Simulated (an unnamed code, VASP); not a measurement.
# HfO2 (P2_1/c): VASP beside the unnamed code, part 2 of 2

Wanted: the spread between two codes on one cell, functional and k mesh. The cell is taken from a series of runs on this material, whose earlier steps may have relaxed, scaled, displaced or heated it; both programs get it as it stands.

VASP 6.6.1 and the unnamed code.

So far. Step 2 (VASP: single point, HSE06): The k-mesh is coarse for exact exchange; levels may shift by about 0.1 eV on a finer one. Harder data sets than Hf_pv exist (the GW ones), and pressures, volumes and forces can shift noticeably with them.

**3. The unnamed code: single point, HSE06**

Level of this step: the unnamed code beside VASP: Kohn-Sham DFT, plane waves, HSE06 (unnamed code).

The unnamed code runs on its PAW soft_1 files.

The same cell, functional and mesh now go to the unnamed code.

Input file input.yaml:

```yaml
crystal:
  lattice:
    - [5.09606207, 0.0, -0.00164836]
    - [0.0, 5.17753054, 0.0]
    - [-0.87817712, 0.0, 5.19733713]
  atoms:
    - { symbol: Hf, position: [0.277155, 0.457022, 0.708187] }
    - { symbol: Hf, position: [0.722845, 0.957022, 0.791813] }
    - { symbol: Hf, position: [0.722845, 0.542978, 0.291813] }
    - { symbol: Hf, position: [0.277155, 0.042978, 0.208187] }
    - { symbol: O, position: [0.447132, 0.741797, 0.980022] }
    - { symbol: O, position: [0.552868, 0.241797, 0.519978] }
    - { symbol: O, position: [0.552868, 0.258203, 0.019978] }
    - { symbol: O, position: [0.447132, 0.758203, 0.480022] }
    - { symbol: O, position: [0.071295, 0.337466, 0.340782] }
    - { symbol: O, position: [0.928705, 0.837466, 0.159218] }
    - { symbol: O, position: [0.928705, 0.662534, 0.659218] }
    - { symbol: O, position: [0.071295, 0.162534, 0.840782] }
basis:
  ecutwfc: 420.0
  ecutrho_ratio: 4
  xc_grid: 2
  fft_grid_basis: typed
  precision: f64
kpoints:
  mp_grid: { grid: [2, 2, 2] }
  band_path: { path: [VBM, CBM], npoints: 1 }
hamiltonian:
  xc: hse06
  pseudopotentials:
    kind: paw
    paw: { folder: soft_1, O: "soft_1/O.paw", Hf: "soft_1/Hf.paw" }
scf:
  max_iter: 80
  occupations: { method: fixed }
output:
  forces: true
checkpoint:
  write: "../host.xdefault.run"
  compress: false
  write_wavefunctions: true
  write_every: 100000
```

Run with:

```
dft run input.yaml --threads 32 --pin off --max-ram 84787MiB --backend cuda --events-out ev --progress --plain --runs-dir out --max-vram 78GiB
```

Numbers of over 12 decimals in the logs are rounded to 6 here.

The log of the run:

```text
exact exchange: scf.exx.singularity resolves to wigner_seitz, which cuts the screened interaction at the faces of the exchange supercell's Wigner-Seitz cell, so that each pair interacts once, at the shortest of its separations (the periodic images that this leaves out come, for a point-like exchange hole, to about 0.005 eV on a filled level). The cut falls within the interaction's reach, and what an exchange supercel
Engine: dft, aarch64-unknown-linux-gnu
Pseudopotentials: kind: paw
Pseudopotential: Hf, paw, valence charge 26, recommended cutoff 420 eV (normal), soft_1/Hf.paw
Pseudopotential: O, paw, valence charge 6, recommended cutoff 420 eV (normal), soft_1/O.paw
Functional definition: HSE06
  parameter a = 0.25
  parameter omega = 0.11/bohr
  exchange = pbe_x - a*pbe_x_sr(omega) + a*exact_x_sr(omega)
  correlation = pbe_c
davidson cushion auto → on  (no smearing: the cushion is to keep the highest requested band from converging to the state above it; pin scf.eigensolver.cushion to override)
[...]
Crystal: 12 atoms, lattice volume = 137.124 Å³
Basis set: ecut = 420 eV, 2689 PW (Γ), exchange–correlation on 72×72×72 points (8 copies of the dense FFT grid, shifted against one another)
Bands: 92, of which v1, the nominal top of the filled ones, is band 76 counted from 1 (75 counted from 0)
Symmetry: 4 space group operations
Space group: P21/c (ITA 14), of the structure as read, at distance tolerance 5.2e-5 Å
k-points: 8
Non-local potential: Hf, projectors of the file, l = 0: 3, l = 1: 2, l = 2: 2, l = 3: 3
Non-local potential: O, projectors of the file, l = 0: 2, l = 1: 2, l = 2: 1
PAW form: soft (Blöchl's): semilocal exchange-correlation on the pseudo side does not see the compensation charge
PAW frozen core: Hf, regenerated for the run's functional, and the local potential with it (the file was generated under x = pbe(κ = 0.804, μ = 0.219515), c = pbe(β = 0.066725))
PAW frozen core: O, regenerated for the run's functional, and the local potential with it (the file was generated under x = pbe(κ = 0.804, μ = 0.219515), c = pbe(β = 0.066725))
PAW one-centre angular grid: Hf, 590 points (default); XC on 64 Gauss nodes
PAW one-centre angular grid: O, 110 points (default); XC on 96 Gauss nodes
Initial density: superposition of atomic densities (chi_scale 0.1, normalization cell, long waves kept (reshape's long-wave potential 0.02 eV rms))
Initial wavefunctions: pseudopotential atomic-orbital guess
[...]
Functional: x = pbe(κ = 0.804, μ = 0.219515), c = pbe(β = 0.066725), warm-up for x = pbe(κ = 0.804, μ = 0.219515) + 0.25 (exact − pbe) at short range (hse, ω = 0.207870 Å⁻¹), c = pbe(β = 0.066725); HSE06 as pw.x's `hse` composes it (authors' and Libxc's form: `xc: wpbeh`)
SCF iter   1: F=—  HF=-67452.277026 eV  |Δ(HF+E_count)|=         —  Δρ=8.57e-2  dr2=8.23e0  Hψ=2064
preconditioner: auto → none  [insulator: Δε(μ)=3.231 eV  Ē_g=19.341 eV  n_scr=48 (ndim 8)  ℏωp=38.1 eV  f_vac=0.007]
SCF iter   2: F=—  HF=-67450.222220 eV  |Δ(HF+E_count)|=    2.05e0  Δρ=3.60e-2  dr2=1.41e0  Hψ=2228
[...]
SCF iter   7: F=-67449.986261 eV  HF=-67449.986274 eV  |Δ(HF+E_count)|=   2.91e-3  Δρ=2.84e-4  dr2=4.50e-5  Hψ=1853
SCF 1 stopped early in 7 iterations: F = -67449.986261 eV  dr2 = 4.50e-5
  greatest PAW one-centre occupation: 0.999 electrons in one spin orbital (limit 2), on the Hf atom at site 3 (counted from 0), in its partial waves of l = 0
[...]
Exchange kernel: α = 0.2500, screened, ω = 0.2079 Å⁻¹, Wigner–Seitz truncation, v(0) = 921.5588 eV·Å³, q-mesh 2×2×2, nearest image of the exchange supercell L = 10.19 Å, pair-density grid 30×30×30, without the augmentation charges, whose exchange is taken in its separable form by FFT convolution over the k-point mesh (sized by the pseudopotential files, 36×36×36 at the most), smooth part of the exact exchange by dens
Frozen-core exchange: fock
SCF iter   1: F=—  HF=-67450.743682 eV  |Δ(HF+E_count)|=         —  Δρ=1.11e-2  dr2=1.82e-1  Hψ=3964
preconditioner: auto → none  [insulator: Δε(μ)=5.853 eV  Ē_g=21.743 eV  n_scr=48 (ndim 8)  ℏωp=38.1 eV  f_vac=0.077]
SCF iter   2: F=—  HF=-67450.533783 eV  |Δ(HF+E_count)|=   2.10e-1  Δρ=7.98e-3  dr2=5.35e-2  Hψ=3420
[...]
SCF iter   8: F=-67450.587826 eV  HF=-67450.587828 eV  |Δ(HF+E_count)|=   2.34e-5  Δρ=3.59e-5  dr2=3.33e-6  Hψ=2027
SCF 2 stopped early in 8 iterations: F = -67450.587826 eV  dr2 = 3.33e-6
  Residual-converged pass: ⟨swp⟩=4.1  Hψ=2402  notcnv=0  max |occ|·‖R‖ = 6.2e-6 eV (tolerance 6.7e-6 eV)  dr2=3.35e-6  dr2_onsite=2.10e-6  max |Δocc| = 0.0e0
  greatest PAW one-centre occupation: 1.001 electrons in one spin orbital (limit 2), on the Hf atom at site 3 (counted from 0), in its partial waves of l = 0
hybrid outer 1: dexx = +7.539e-2 eV, tail = 3.71e-3 eV
[...]
Exchange kernel: α = 0.2500, screened, ω = 0.2079 Å⁻¹, Wigner–Seitz truncation, v(0) = 921.5588 eV·Å³, q-mesh 2×2×2, nearest image of the exchange supercell L = 10.19 Å, pair-density grid 30×30×30, without the augmentation charges, whose exchange is taken in its separable form by FFT convolution over the k-point mesh (sized by the pseudopotential files, 36×36×36 at the most), smooth part of the exact exchange by dens
Frozen-core exchange: fock
SCF iter   1: F=—  HF=-67450.585397 eV  |Δ(HF+E_count)|=         —  Δρ=1.74e-4  dr2=2.85e-5  Hψ=1624
[...]
SCF iter   5: F=-67450.585411 eV  HF=-67450.585411 eV  |Δ(HF+E_count)|=   1.59e-7  Δρ=9.24e-7  dr2=1.92e-9  Hψ=2176
SCF 3 converged in 5 iterations: F = -67450.585411 eV  dr2 = 1.92e-9
  Residual-converged pass: ⟨swp⟩=3.0  Hψ=1897  notcnv=0  max |occ|·‖R‖ = 1.1e-6 eV (tolerance 1.1e-6 eV)  dr2=1.93e-9  dr2_onsite=6.82e-10  max |Δocc| = 0.0e0
[...]
hybrid outer 2: dexx = +7.727e-6 eV, tail = 3.85e-7 eV, Δε = 5.78e-3 eV (about 1.95e-4 eV left of the loop's levels), ΔF = 1.17e-2 eV/Å (tail 1.89e-3)
[...]
Frozen-core exchange: fock
SCF iter   1: F=—  HF=-67450.585410 eV  |Δ(HF+E_count)|=         —  Δρ=4.24e-6  dr2=2.23e-8  Hψ=1761
[...]
SCF iter   2: F=-67450.585410 eV  HF=-67450.585410 eV  |Δ(HF+E_count)|=   5.60e-9  Δρ=9.18e-7  dr2=1.38e-9  Hψ=2387
SCF 4 converged in 2 iterations: F = -67450.585410 eV  dr2 = 1.38e-9
[...]
hybrid outer 3: dexx = +7.371e-9 eV, tail = 4.18e-9 eV, Δε = 1.03e-4 eV (about 1.72e-5 eV left of the loop's levels), ΔF = 9.41e-5 eV/Å (tail 3.36e-4)
[...]
NSCF: frozen V_eff on 80 k-points
[...]
NSCF: frozen V_eff on 80 k-points
[...]
NSCF: frozen V_eff on 80 k-points
[...]
NSCF: frozen V_eff on 80 k-points
[...]
NSCF: frozen V_eff on 7 k-points
[...]
NSCF: frozen V_eff on 17 k-points
[...]
NSCF: frozen V_eff on 27 k-points
[...]
NSCF: frozen V_eff on 14 k-points
[...]
NSCF: frozen V_eff on 7 k-points
[...]
NSCF: frozen V_eff on 2 k-points
hybrid SCF converged: 3 outer / 15 inner (+7 warm-up), last move |dexx| = 7.37e-9 eV, tail = 4.18e-9 eV
Stability not checked: this state was not tested for a lower state beside it, because the functional holds exact exchange (a hybrid, or Hartree-Fock), whose exchange loop this test does not read (fock_operator; see scf.lower_state_search)
Free energy (F): -67450.585410 eV
Frozen-core exchange: fock
Harris-Foulkes:  -67450.585410 eV  (|F-HF|=1.75e-10)
Internal energy: -67450.585410 eV  (E = F + TS)
E sigma→0 (E₀):  -67450.585410 eV
Fermi energy:    12.076497 eV
--- Per-component energies (eV) ---
  E_band       = -536.660401
  E_kinetic    = 2970.645363
  E_local      = -29421.123665  (includes V_loc(G=0)·N_el)
  E_nonlocal   = 608.778574
  E_hartree    = 13991.691979
  E_xc         = -1301.964440
  E_vxc        = -1385.443654  (∫ρ·V_xc dr)
  E_exx        = -618.638622  (= α·E_x^exact, valence–valence)
  E_paw        = -31773.989886  (= ΣΔE_a)
  E_vpaw       = -55.629120  (= ΣTr[D̂ρ^β])
  E_aug_tail   = 0.006413  (compensation charges beyond the density's cutoff)
  E_ewald      = -21910.386776
  E_core_change = 4.395651  (= ΣΔE_core)
  E_smearing   = -0.000000  (= −TS)
  E_closure    = 0.000000  (closes the sum)
  Σ components = -67450.585410   (vs F -67450.585410, Δ=0.00e0)
--- Forces (eV/Å), atoms counted from 1 ---
  atom   1  Hf    -0.14417771     0.05754873    -0.07664420
  atom   2  Hf     0.14417771     0.05754873     0.07664420
  atom   3  Hf     0.14417771    -0.05754873     0.07664420
  atom   4  Hf    -0.14417771    -0.05754873    -0.07664420
  atom   5  O      0.04743978     0.00375718     0.00489731
  atom   6  O     -0.04743978     0.00375718    -0.00489731
  [... 6 more lines of this table ...]
  max |Σ_I F_I| component: 6.94e-18 eV/Å
--- Band table (eV; the first three rows and the last of 8) ---
  k-point 0: bands = ["-50.9033", "-50.8783", "-50.8745", "-50.8734", "-18.7208", "-18.6796", "-18.6646", "-18.3951", "-18.3229", "-18.2817", "-18.2308", "-18.2038", "-18.1603", "-18.1396", "-18.0935"
  k-point 1: bands = ["-50.8901", "-50.8901", "-50.8746", "-50.8746", "-18.5584", "-18.5584", "-18.5286", "-18.5286", "-18.3934", "-18.3934", "-18.1953", "-18.1953", "-18.1804", "-18.1804", "-18.1256"
  k-point 2: bands = ["-50.8924", "-50.8924", "-50.8723", "-50.8723", "-18.5917", "-18.5917", "-18.4655", "-18.4655", "-18.4007", "-18.4007", "-18.2521", "-18.2521", "-18.2109", "-18.2109", "-18.0624"
  k-point 7: bands = ["-50.8860", "-50.8860", "-50.8787", "-50.8787", "-18.6987", "-18.6987", "-18.6535", "-18.6535", "-18.2266", "-18.2266", "-18.1616", "-18.1616", "-18.1505", "-18.1505", "-18.0774"
  guard bands above this table: 9 of the run's 92 bands. The solve was not asked for them (output.publish_guard_bands: true or output.eigenvalues: true publishes all)
```

The job ended after 3.2 min (1 × NVIDIA GB200 (shared by up to 2 runs) with 32 threads of Arm Neoverse V2, shared host; peak memory 1.4 GiB).

Reading the cycles: dr2 is the Hartree energy of the density residual (eV), the measure of convergence; HF is the Harris–Foulkes estimate of the energy, which meets the free energy F at convergence.

**4. Differences**

Known differences besides the potentials themselves: exact exchange at q = 0 is treated differently, which shows on coarse meshes; VASP keeps PBE cores, the unnamed code makes them for the functional; fixed occupations in the unnamed code, narrow Gaussian smearing in VASP; the data sets hold 152 valence electrons in the unnamed code (on its PAW soft_1 files) and 88 in VASP; the cutoff is 420 eV in the unnamed code and 520 eV in VASP; VASP takes a coarser grid for exact exchange (PRECFOCK = Fast). Total energies have different zeros and are not compared.

Compared:

| quantity | unnamed code | VASP | difference |
| --- | --- | --- | --- |
| gap on the k mesh (eV) | 5.678 | 5.586 | +0.092 |

Forces on 7 of the 12 atoms, those with the largest forces and the largest differences (eV/Å; atoms numbered as in POSCAR):

| atom | unnamed code x, y, z | VASP x, y, z |
| --- | --- | --- |
| Hf1 | -0.144, 0.058, -0.077 | -0.220, 0.011, -0.140 |
| Hf2 | 0.144, 0.058, 0.077 | 0.221, 0.011, 0.140 |
| Hf3 | 0.144, -0.058, 0.077 | 0.221, -0.011, 0.140 |
| Hf4 | -0.144, -0.058, -0.077 | -0.220, -0.011, -0.140 |
| O10 | -0.046, 0.001, -0.049 | -0.050, -0.009, -0.099 |
| O11 | -0.046, -0.001, -0.049 | -0.050, 0.009, -0.099 |
| O12 | 0.046, -0.001, 0.049 | 0.050, 0.009, 0.099 |

The forces differ by 46 meV/Å r.m.s., which is 45.2 % of the r.m.s. force of 0.102 eV/Å (both taken over all components). A gap on the mesh is an upper bound, since the band edges may lie between its points; neither run holds spin-orbit coupling, which can move the band edges of a compound of Hf.

**5. Summary of results**

```
r.m.s. force difference (single point, HSE06)         : 46 meV/Å
difference in gap on the k mesh (single point, HSE06) : 0.092 eV
```

**Reading.** The r.m.s. force difference is 46 meV/Å (single point, HSE06), beyond the 12 meV/Å picked in this series as the mark of a large difference. The data sets hold unlike numbers of valence electrons (152 in the unnamed code and 88 in VASP), so part of the differences may come from the potentials. By the marks of this series, far apart in the single point, HSE06 pair: the r.m.s. force difference, 46 meV/Å and the difference in gap on the k mesh, 0.092 eV. What causes the difference of the single point, HSE06 pair stays open here. How closely two codes agree says nothing of how well the functional describes the real material.

[Lines on the potential files, build, host, timing and source positions are cut from VASP's logs without a mark.]

[Logs are printed without paths, hosts, clocks, repeated set-up lines and the standing remarks that a program may print on its own settings, such as how far it seeks lower states.]

[Hosts, paths, dates, database ids (printed as entryN), source tags and the programs' standing remarks are cut or masked in the printed files.]

[VASP runs that did not converge can be left out without a line of their own.]
